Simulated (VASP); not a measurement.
# SrIr2: pressure against volume, fitted and tested on a withheld row

System: SrIr2, 2 Sr and 4 Ir in the cell, space group Fd-3m. From the study “SrIr2 with r2SCAN: from relaxation to properties”.

Method: r2SCAN; plane waves and PAW (Sr_sv, Ir) (VASP 6.6.1). Settings shared by all rows: PAW datasets (Sr_sv, Ir), PAW release PBE 64, 6×6×6 k-mesh, ENCUT 400 eV, ISMEAR 1, SIGMA 0.2 eV. Spin-orbit coupling is left out, and with elements this heavy it would split and shift bands near the Fermi level. The k-sampling is coarse for a metal, so the Fermi level, pressures and the shape of the cell carry errors. On so coarse a mesh, imaginary modes of a metal may be numerical noise or a true instability. No search among competing phases was made, and a listed structure need not be the one stable at ambient conditions. All values are for a static lattice at zero temperature.

Each row is one run; the cell is scaled evenly and the fractional positions agree within 0.0002.

Results; the value marked ? is withheld:

| volume (Å³/atom) | pressure (GPa) |
| --- | --- |
| 17.944 | 11.63 |
| 18.325 | 7.30 |
| 18.707 | 3.45 |
| 19.089 | 0.01 |
| 19.471 | -3.04 |
| 19.853 | ? |
| 20.234 | -8.17 |

Choose a law, fit it, and give the withheld pressure (volume = 19.853 Å³/atom).

**Law.** The bulk modulus is B = −dP/d ln V, and it changes with volume, so the pressure is fitted as a parabola in u = ln(V/19.089). In symbols, P = c0 + c1 u + c2 u², with pressure in GPa.

**Fit.** Least squares on 6 rows gives c0 = 0.0064482, c1 = -163.14 and c2 = 394.703.

| volume (Å³/atom) | u | computed | fit | computed − fit |
| --- | --- | --- | --- | --- |
| 17.944 | -0.061856 | 11.63 | 11.608 | 0.022 |
| 18.325 | -0.040846 | 7.30 | 7.329 | -0.029 |
| 18.707 | -0.020214 | 3.45 | 3.466 | -0.016 |
| 19.089 | 0 | 0.01 | 0.006 | 0.004 |
| 19.471 | 0.019814 | -3.04 | -3.071 | 0.031 |
| 20.234 | 0.058252 | -8.17 | -8.157 | -0.013 |

At V = 19.089, where u = 0, the slope gives B = −dP/d ln V = 163 GPa. The fit crosses zero pressure at u = 3.9e-5, V = 19.09 Å³/atom.

**Prediction.** At volume = 19.853 Å³/atom, u = 0.039243, so the law predicts -5.788 GPa. The computed value is -5.75 GPa, 0.038 above the prediction (0.7 % of it). The row lies between fitted rows, so this is an interpolation. The miss is 1.8 times the rms residual of the fit, 0.021.

Wall times in the study that this comes from, which may hold more runs than are used here (VASP, SCF, r2SCAN, SrIr2, 6 atoms, k-mesh 6×6×6, cutoff 400 eV): 7 runs, 45 to 50 s each, on 4 MPI ranks of Intel Xeon Platinum 8259CL at 2.50GHz (Skylake/Cascade Lake), shared host.

[Hosts, paths, dates, database ids (printed as entryN), source tags and the programs' standing remarks are cut or masked in the printed files.]

[A measured line is paired with the nearest computed mode of its activity, which favours agreement.]

[In band tables of VASP the shares of atoms and orbitals are scaled to a sum of 1 inside the atoms' spheres.]
